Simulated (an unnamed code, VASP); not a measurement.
## GeSe: VASP beside the unnamed code

One calculation is typed for both programs; each brings its own data sets. How far apart do they land? The structure shown is the end of the unnamed-code relaxation below.

Method: plane waves, with VASP 6.6.1 beside it; PBE with D3(BJ), in the unnamed code.

## (1) Set-up

It takes space group Pnma (No. 62, orthorhombic). Conventional cell: a = 11.192 Å, b = 3.957 Å, c = 4.303 Å, α = 90.00°, β = 90.00°, γ = 90.00°. Nearest to Se lie 3 Ge at 2.58 to 2.63 Å. Nearest to Ge lie 3 Se at 2.58 to 2.63 Å. Farther neighbours and most contacts between anions are not listed.

## (2) the unnamed code: relaxation, PBE with D3(BJ)

The unnamed code runs on its PAW soft_1 files.

This run makes the geometry at which the two programs are then compared.

input.yaml

```yaml
crystal:
  lattice:
    - [11.19182046, 0.0, 0.0]
    - [0.0, 3.95732664, 0.0]
    - [0.0, 0.0, 4.367831416]
  atoms:
    - { symbol: Se, position: [0.8547563, 0.25, 0.4979752] }
    - { symbol: Se, position: [0.1452437, 0.75, 0.5020248] }
    - { symbol: Se, position: [0.6452437, 0.75, 0.9979752] }
    - { symbol: Se, position: [0.3547563, 0.25, 0.0020248] }
    - { symbol: Ge, position: [0.1236143, 0.25, 0.1132236] }
    - { symbol: Ge, position: [0.8763857, 0.75, 0.8867764] }
    - { symbol: Ge, position: [0.3763857, 0.75, 0.6132236] }
    - { symbol: Ge, position: [0.6236143, 0.25, 0.3867764] }
kpoints:
  mp_grid: { grid: [3, 7, 6] }
scf:
  occupations: { method: fermi_dirac, width: 0.02 }
hamiltonian:
  xc: pbe
  pseudopotentials: { kind: paw, paw: { folder: soft_1 } }
  dispersion: d3bj
basis:
  ecutwfc: 600
output:
  forces: true
  stress: true
relax:
  f_tol: 0.005
  max_steps: 70
  cell: { stress_tol: 0.02, p_target: 0, fix: [a, b, alpha, beta, gamma] }
```

Command:

```
$ dft run input.yaml --threads 4 --pin off --max-ram 10240MiB --backend cpu --events-out ev --progress --plain --runs-dir out
```

Numbers of over 12 decimals in the logs are rounded to 6 here.

What it wrote:

```text
Engine: dft, aarch64-unknown-linux-gnu
Pseudopotentials: kind: paw
Pseudopotential: Se, paw, valence charge 16, recommended cutoff 420 eV (normal), soft_1/Se.paw
Pseudopotential: Ge, paw, valence charge 14, recommended cutoff 420 eV (normal), soft_1/Ge.paw
Functional definition: PBE
  parameter kappa = 0.804
  parameter beta = 0.066725
  exchange = pbe_x(kappa = kappa, mu = beta*pi^2/3)
  correlation = pbe_c(beta = beta)
Crystal: 8 atoms, lattice volume = 193.450 Å³
Basis set: ecut = 600 eV, 6467 PW (Γ), exchange–correlation on 180×64×72 points (8 copies of the dense FFT grid, shifted against one another)
Bands: 72, of which v1, the nominal top of the filled ones, is band 60 counted from 1 (59 counted from 0)
Symmetry: 8 space group operations
Space group: Pnma (ITA 62), of the structure as read, at distance tolerance 5.8e-5 Å
k-points: 32 of 126
Non-local potential: Se, projectors of the file, l = 0: 2, l = 1: 2, l = 2: 3, l = 3: 1
Non-local potential: Ge, projectors of the file, l = 0: 2, l = 1: 2, l = 2: 3, l = 3: 1
PAW form: soft (Blöchl's): semilocal exchange-correlation on the pseudo side does not see the compensation charge
PAW one-centre angular grid: Se, 590 points (default); XC on 64 Gauss nodes
PAW one-centre angular grid: Ge, 590 points (default); XC on 64 Gauss nodes
Initial density: superposition of atomic densities (chi_scale 0.1, normalization cell, long waves kept (reshape's long-wave potential 0.02 eV rms))
Initial wavefunctions: pseudopotential atomic-orbital guess
Functional: x = pbe(κ = 0.804, μ = 0.219515), c = pbe(β = 0.066725)
SCF iter   1: F=—  HF=-39061.801590 eV  |F-HF|=—  |Δ(HF+E_count)|=         —  Δρ=3.49e-2  dr2=3.05e0  ethr=3.10e-3  ⟨swp⟩=6.1  Hψ=7442  notcnv=0
preconditioner: auto → Resta (q_TF=auto, 2.520 Å⁻¹)  ε∞=4.7  [insulator: Δε(μ)=0.322 eV  Ē_g=8.823 eV  σ=0.020 eV  W_gap=1.00  n_scr=56 (ndim 8)  ℏωp=16.9 eV  f_vac=0.000  D(μ)=0.00/eV (n_scr^D=0)  ε∞_Penn≈4.7]
SCF iter   2: F=—  HF=-39061.146852 eV  |F-HF|=—  |Δ(HF+E_count)|=   6.55e-1  Δρ=1.80e-2  dr2=8.27e-1  ethr=2.54e-3  ⟨swp⟩=2.0  Hψ=2864  notcnv=0  defer=175
SCF iter   3: F=—  HF=-39060.942525 eV  |F-HF|=—  |Δ(HF+E_count)|=   2.04e-1  Δρ=3.44e-3  dr2=2.94e-2  ethr=6.89e-4  ⟨swp⟩=3.8  Hψ=3709  notcnv=0  defer=175
SCF iter   4: F=—  HF=-39060.923238 eV  |F-HF|=—  |Δ(HF+E_count)|=   1.93e-2  Δρ=1.56e-3  dr2=4.67e-3  ethr=2.45e-5  ⟨swp⟩=3.0  Hψ=3821  notcnv=0  defer=175
SCF iter   5: F=—  HF=-39060.925692 eV  |F-HF|=—  |Δ(HF+E_count)|=   2.45e-3  Δρ=3.37e-4  dr2=2.94e-4  ethr=3.89e-6  ⟨swp⟩=2.0  Hψ=3618  notcnv=0  defer=175
SCF iter   6: F=—  HF=-39060.925660 eV  |F-HF|=—  |Δ(HF+E_count)|=   3.20e-5  Δρ=1.64e-4  dr2=5.18e-5  ethr=2.45e-7  ⟨swp⟩=2.0  Hψ=4049  notcnv=0  defer=175
SCF iter   7: F=—  HF=-39060.925733 eV  |F-HF|=—  |Δ(HF+E_count)|=   7.24e-5  Δρ=4.44e-5  dr2=4.80e-6  ethr=4.31e-8  ⟨swp⟩=2.0  Hψ=4224  notcnv=0  defer=175
SCF iter   8: F=—  HF=-39060.925739 eV  |F-HF|=—  |Δ(HF+E_count)|=   6.64e-6  Δρ=1.00e-5  dr2=2.06e-7  ethr=4.00e-9  ⟨swp⟩=2.0  Hψ=2769  notcnv=0  defer=175
SCF iter   9: F=-39060.925740 eV  HF=-39060.925740 eV  |F-HF|=6.27e-9  |Δ(HF+E_count)|=   3.56e-7  Δρ=1.80e-6  dr2=6.41e-9  ethr=8.33e-11  ⟨swp⟩=4.0  Hψ=6912  notcnv=0
SCF 1 converged in 9 iterations: F = -39060.925740 eV  dr2 = 6.41e-9
  greatest PAW one-centre occupation: 1.000 electrons in one spin orbital (limit 2), on the Se atom at site 1 (counted from 0), in its partial waves of l = 2
relax step   1: F+E_penalty+E_count = -39060.92573957 eV  Δ(F+E_penalty+E_count) = +0.000e0 eV  max|allowed force component| = 1.778e-1 eV/Å  Δτ_max = 0.0000 Å  P = -2.143 GPa  Ω = 193.450 Å³  fix = [a, b, alpha, beta, gamma]  reactions: a -2.972, b -2.248 GPa  (9 SCF iters, dr2 threshold 1.00e-7 eV, accepted)
[...]
relax step   6: F+E_penalty+E_count = -39060.95586418 eV  Δ(F+E_penalty+E_count) = -2.740e-5 eV  max|allowed force component| = 1.149e-3 eV/Å  Δτ_max = 0.0021 Å  P = -0.661 GPa  Ω = 190.591 Å³  energy of the carried Pulay correction = +2.089e-5 eV  fix = [a, b, alpha, beta, gamma]  reactions: a -1.109, b -0.867 GPa  (6 SCF iters, dr2 threshold 3.86e-9 eV, accepted)
[...]
relax step   7: F+E_penalty+E_count = -39060.95584485 eV  Δ(F+E_penalty+E_count) = +1.934e-5 eV  max|allowed force component| = 1.141e-3 eV/Å  Δτ_max = 0.0000 Å  P = -0.661 GPa  Ω = 190.591 Å³  fix = [a, b, alpha, beta, gamma]  reactions: a -1.109, b -0.867 GPa  stress off target by 6.39e-3 GPa on what of the cell is left free  SCF on the basis re-selected at this cell (its energy is not comparable with the rows above)  (8 SCF iters)
basis re-selected at this cell: Δ(F+E_penalty+E_count) = +1.934e-5 eV, ΔP = -0.000 GPa vs the last step (what re-selecting the basis moved, of the pressure what is left beyond the Pulay correction that the steps carried, after the strain that the cell walked since its last selection, with what the two solves' SCF thresholds leave and, on support functions, any second-order correction that the steps lacked; it is no m [...]
SCF converged after 8 iterations
Free energy (F): -39060.955845 eV
Harris-Foulkes:  -39060.955845 eV  (|F-HF|=7.28e-12)
Internal energy: -39060.955845 eV  (E = F + TS)
E sigma→0 (E₀):  -39060.955845 eV
Fermi energy:    8.244067 eV
--- Per-component energies (eV) ---
  E_band       = -2160.211211
  E_kinetic    = 804.036167
  E_local      = -19095.734295  (includes V_loc(G=0)·N_el)
  E_nonlocal   = -566.434045
  E_hartree    = 9596.306009
  E_xc         = -627.481990
  E_vxc        = -621.006566  (∫ρ·V_xc dr)
  E_paw        = -16548.266685  (= ΣΔE_a)
  E_vpaw       = -1873.684485  (= ΣTr[D̂ρ^β])
  E_aug_tail   = -0.000005  (compensation charges beyond the density's cutoff)
  E_ewald      = -12620.541380
  E_disp       = -2.839621  (pairwise vdW)
  E_smearing   = -0.000000  (= −TS)
  E_closure    = 0.000000  (closes the sum)
  Σ components = -39060.955845   (vs F -39060.955845, Δ=0.00e0)
--- Forces (eV/Å), atoms counted from 1 ---
  atom   1  Se    -0.00114066    -0.00000000     0.00070224
  atom   2  Se     0.00114066     0.00000000    -0.00070224
  atom   3  Se     0.00114066    -0.00000000     0.00070224
  atom   4  Se    -0.00114066     0.00000000    -0.00070224
  atom   5  Ge     0.00052835    -0.00000000     0.00038841
  atom   6  Ge    -0.00052835     0.00000000    -0.00038841
  atom   7  Ge    -0.00052835    -0.00000000     0.00038841
  atom   8  Ge     0.00052835     0.00000000    -0.00038841
  max |Σ_I F_I| component: 2.17e-19 eV/Å
--- Stress (GPa, compression-positive) ---
       -1.108836       0.000000       0.000000
        0.000000      -0.866749      -0.000000
        0.000000      -0.000000      -0.006393
  P = ⅓ Tr σ = -0.6607 GPa (-6.607 kbar)
--- Relaxed structure (6 steps of the walk, 5 accepted, 1 SCFs on fresh bases) ---
  F+E_penalty+E_count = -39060.95584485 eV   max|allowed force component| = 1.141e-3 eV/Å   (the final SCF, on the basis selected at the relaxed cell)
  cell:  # Å, volume = 190.5909 Å³
    - [11.19182046, 0.0, 0.0]
    - [0.0, 3.95732664, 0.0]
    - [0.0, 0.0, 4.303279]
  atoms:
    - { symbol: Se, position: [0.855637, 0.25, 0.492622] }
    - { symbol: Se, position: [0.144363, 0.75, 0.507378] }
    - { symbol: Se, position: [0.644363, 0.75, 0.992622] }
    - { symbol: Se, position: [0.355637, 0.25, 0.00737795] }
    - { symbol: Ge, position: [0.128395, 0.25, 0.108497] }
    - { symbol: Ge, position: [0.871605, 0.75, 0.891503] }
    - { symbol: Ge, position: [0.371605, 0.75, 0.608497] }
    - { symbol: Ge, position: [0.628395, 0.25, 0.391503] }
```

Together with a second run for the bands (not shown), it took 1.7 min on 4 threads of Arm Neoverse V1, shared host.

Reading the cycles: dr2 is the Hartree energy of the density residual (eV), the measure of convergence; HF is the Harris–Foulkes estimate of the energy, which meets the free energy F at convergence.

## (3) VASP: single point, PBE with D3(BJ), pair 1

The same cell, functional, mesh and smearing now go to VASP, with its own data sets.

Lines of VASP's logs that name or quote its potential files are left out.

INCAR

```
SYSTEM = GeSe
PREC = Accurate
ENCUT = 500
EDIFF = 1E-06
NELM = 120
ISMEAR = -1
SIGMA = 0.02
LREAL = .FALSE.
ALGO = Normal
GGA = PE
IVDW = 12
NBANDS = 49
LORBIT = 11
LWAVE = .FALSE.
LCHARG = .FALSE.
ISIF = 2
LASPH = .TRUE.
GGA_COMPAT = .FALSE.
EFERMI = MIDGAP
KPAR = 2
```

POSCAR

```
GeSe
1.0
   11.1918204600      0.0000000000      0.0000000000
    0.0000000000      3.9573266400      0.0000000000
    0.0000000000      0.0000000000      4.3032793078
Se Ge
4 4
Direct
    0.8556368745      0.2500000000      0.4926220532
    0.1443631255      0.7500000000      0.5073779468
    0.6443631255      0.7500000000      0.9926220532
    0.3556368745      0.2500000000      0.0073779468
    0.1283948898      0.2500000000      0.1084971966
    0.8716051102      0.7500000000      0.8915028034
    0.3716051102      0.7500000000      0.6084971966
    0.6283948898      0.2500000000      0.3915028034
```

KPOINTS

```
Automatic mesh
0
Gamma
3 7 6
0 0 0
```

Potentials, in the order of the species: Se and Ge_d (PBE family, release 64).

Command:

```
$ mpirun -np 2 vasp_std
```

What it wrote:

```text
[banner, memory and clock lines left out]
running    2 mpi-ranks, on    1 nodes
 distrk:  each k-point on    1 cores,    2 groups
 distr:  one band on    1 cores,    1 groups

 POSCAR found type information on POSCAR SeGe
 POSCAR found :  2 types and       8 ions
 LDA part: xc-table for (Slater+PW92), standard interpolation
 POSCAR, INCAR and KPOINTS ok, starting setup
 FFT: planning ... GRIDC
 FFT: planning ... GRID_SOFT
 FFT: planning ... GRID
 WAVECAR not read
 entering main loop
       N       E                     dE             d eps       ncg     rms          rms(c)
DAV:   1     0.894494009947E+03    0.89449E+03   -0.35705E+04  3975   0.335E+03
DAV:   2     0.142491297563E+03   -0.75200E+03   -0.72268E+03  3144   0.938E+02
DAV:   3    -0.206805125248E+02   -0.16317E+03   -0.15550E+03  3645   0.223E+02
DAV:   4    -0.338712360516E+02   -0.13191E+02   -0.12994E+02  3757   0.699E+01
DAV:   5    -0.342345269277E+02   -0.36329E+00   -0.36183E+00  3695   0.124E+01    0.652E+00
DAV:   6    -0.338600825243E+02    0.37444E+00   -0.74016E-01  4305   0.465E+00    0.403E+00
DAV:   7    -0.338561788080E+02    0.39037E-02   -0.29394E-01  4063   0.194E+00    0.117E+00
DAV:   8    -0.338539979927E+02    0.21808E-02   -0.31477E-02  4238   0.135E+00    0.216E-01
DAV:   9    -0.338543612817E+02   -0.36329E-03   -0.42815E-03  3950   0.512E-01    0.815E-02
DAV:  10    -0.338544154045E+02   -0.54123E-04   -0.35919E-04  3544   0.967E-02    0.336E-02
DAV:  11    -0.338544510414E+02   -0.35637E-04   -0.70472E-05  4084   0.551E-02    0.128E-02
DAV:  12    -0.338544456543E+02    0.53871E-05   -0.13233E-05  3166   0.181E-02    0.329E-03
DAV:  13    -0.338544460636E+02   -0.40931E-06   -0.26302E-06  2820   0.906E-03
   1 F= -.36693376E+02 E0= -.36693376E+02  d E =-.136077E-08
```

OUTCAR, selected parts (step 3):

```text
ion  position               nearest neighbor table
   1  0.856  0.250  0.493-   8 2.58   6 2.63   6 2.63
   2  0.144  0.750  0.507-   7 2.58   5 2.63   5 2.63
   3  0.644  0.750  0.993-   6 2.58   8 2.63   8 2.63
   4  0.356  0.250  0.007-   5 2.58   7 2.63   7 2.63
   5  0.128  0.250  0.108-   4 2.58   2 2.63   2 2.63
   6  0.872  0.750  0.892-   3 2.58   1 2.63   1 2.63
   7  0.372  0.750  0.608-   2 2.58   4 2.63   4 2.63
   8  0.628  0.250  0.392-   1 2.58   3 2.63   3 2.63

  LATTYP: Found a simple orthorhombic cell.
 ALAT       =     3.9573266400
 B/A-ratio  =     1.0874208018
 C/A-ratio  =     2.8281265304

 Subroutine GETGRP returns: Found  8 space group operations
 (whereof  2 operations were pure point group operations)

The static configuration has the point symmetry S_2 .
 The point group associated with its full space group is D_2h.

 Found     32 irreducible k-points:

   k-points           NKPTS =     32   k-points in BZ     NKDIM =     32   number of bands    NBANDS=     49

   dimension x,y,z NGX =    84 NGY =   30 NGZ =   32
   dimension x,y,z NGXF=   168 NGYF=   60 NGZF=   64

   ENCUT  =  500.0 eV  36.75 Ry    6.06 a.u.  20.41  7.22  7.85*2*pi/ulx,y,z

   NELECT =      80.0000    total number of electrons

 k-points in reciprocal lattice and weights: Automatic mesh
   0.00000000  0.00000000  0.00000000       0.008
   0.33333333  0.00000000  0.00000000       0.016
   0.00000000  0.14285714  0.00000000       0.016
   0.33333333  0.14285714  0.00000000       0.032
   0.00000000  0.28571429  0.00000000       0.016
   0.33333333  0.28571429  0.00000000       0.032
   0.00000000  0.42857143  0.00000000       0.016
   0.33333333  0.42857143  0.00000000       0.032
   0.00000000  0.00000000  0.16666667       0.016
[...]
0.00000000  0.42857143  0.50000000       0.016
   0.33333333  0.42857143  0.50000000       0.032

 average (electrostatic) potential at core
       1 -54.2472       2 -54.2472       3 -54.2472       4 -54.2472       5 -75.2460
       6 -75.2460       7 -75.2460       8 -75.2460

 E-fermi :   4.3495

 k-point     1 :       0.0000    0.0000    0.0000
  band No.  band energies     occupation
    ...
     36       2.2733      2.00000
     37       2.4406      2.00000
     38       2.7320      2.00000
     39       3.2921      2.00000
     40       3.6894      2.00000
     41       4.6877      0.00000
     42       6.6955      0.00000
     43       6.7914      0.00000
     44       6.7943      0.00000
     45       7.1577      0.00000
    ...

 k-point     2 :       0.3333    0.0000    0.0000
  band No.  band energies     occupation
    ...
     36       2.1422      2.00000
     37       2.1950      2.00000
     38       2.3101      2.00000
     39       3.4744      2.00000
     40       3.6461      2.00000
     41       5.6495      0.00000
     42       6.5147      0.00000
     43       6.5377      0.00000
     44       6.8348      0.00000
     45       7.3351      0.00000
    ...

 k-point     3 :       0.0000    0.1429    0.0000
  band No.  band energies     occupation
    ...
     36       2.2701      2.00000
     37       2.4335      2.00000
     38       3.0154      2.00000
     39       3.3079      2.00000
     40       3.5095      2.00000
     41       4.8010      0.00000
     42       6.5812      0.00000
     43       6.7797      0.00000
     44       7.1919      0.00000
     45       7.1954      0.00000
    ...

 Edisp (eV)   -2.83893

  Total      -1.27801    -1.01993    -0.00662     0.00000    -0.00000     0.00000
  in kB     -10.74338    -8.57394    -0.05563     0.00000    -0.00000     0.00000
  external pressure =       -6.46 kB  Pullay stress =        0.00 kB

  energy-cutoff  :      500.00
  volume of cell :      190.59
      direct lattice vectors                 reciprocal lattice vectors
    11.191820460  0.000000000  0.000000000     0.089350969  0.000000000  0.000000000
     0.000000000  3.957326640  0.000000000     0.000000000  0.252695845  0.000000000
     0.000000000  0.000000000  4.303279308     0.000000000  0.000000000  0.232380919

 POSITION                                       TOTAL-FORCE (eV/Angst)
 -----------------------------------------------------------------------------------
      9.57613      0.98933      2.11989         0.008857      0.000000     -0.009165
      1.61569      2.96799      2.18339        -0.008857      0.000000      0.009165
      7.21160      2.96799      4.27153        -0.008857      0.000000     -0.009165
      3.98022      0.98933      0.03175         0.008857      0.000000      0.009165
      1.43697      0.98933      0.46689        -0.013857     -0.000000     -0.010454
      9.75485      2.96799      3.83639         0.013857     -0.000000      0.010454
      4.15894      2.96799      2.61853         0.013857      0.000000     -0.010454
      7.03288      0.98933      1.68475        -0.013857      0.000000      0.010454
 -----------------------------------------------------------------------------------
    total drift:                                0.000000      0.000000      0.000000

  FREE ENERGIE OF THE ION-ELECTRON SYSTEM (eV)
  ---------------------------------------------------
  free  energy   TOTEN  =       -36.6933760162 eV

  energy  without entropy=      -36.6933760149  energy(sigma->0) =      -36.69337602

 total charge
# of ion       s       p       d       tot
------------------------------------------
    1        1.475   2.303   0.032   3.810
    2        1.475   2.303   0.032   3.810
    3        1.475   2.303   0.032   3.810
    4        1.475   2.303   0.032   3.810
    5        1.320   0.776  10.019  12.115
    6        1.320   0.776  10.019  12.115
    7        1.320   0.776  10.019  12.115
    8        1.320   0.776  10.019  12.115
--------------------------------------------------
tot         11.179  12.315  40.204  63.697

[... 3 further parts left out ...]
```

The run ends at a pressure of -0.65 GPa, with forces up to 0.017 eV/Å.

## (4) Side by side

Known differences besides the potentials themselves: the data sets hold 120 valence electrons in the unnamed code (on its PAW soft_1 files) and 80 in VASP; the cutoff is 600 eV in the unnamed code and 500 eV in VASP; the unnamed code's pressure holds a Pulay correction, VASP's none. Total energies have different zeros and are not compared.

The two programs side by side:

```
              quantity  unnamed  VASP  difference
        pressure (GPa)   -0.66  -0.65       -0.01
gap on the k mesh (eV)   0.676  0.671      +0.005
```

The largest component of a force difference here is 14 meV/Å. A gap on the mesh is an upper bound, since the band edges may lie between its points.

[end of part 1 of 2]

[Lines on the potential files, build, host, timing and source positions are cut from VASP's logs without a mark.]

[Logs are printed without paths, hosts, clocks, repeated set-up lines and the standing remarks that a program may print on its own settings, such as how far it seeks lower states.]

[Hosts, paths, dates, database ids (printed as entryN), source tags and the programs' standing remarks are cut or masked in the printed files.]

[VASP runs that did not converge can be left out without a line of their own.]
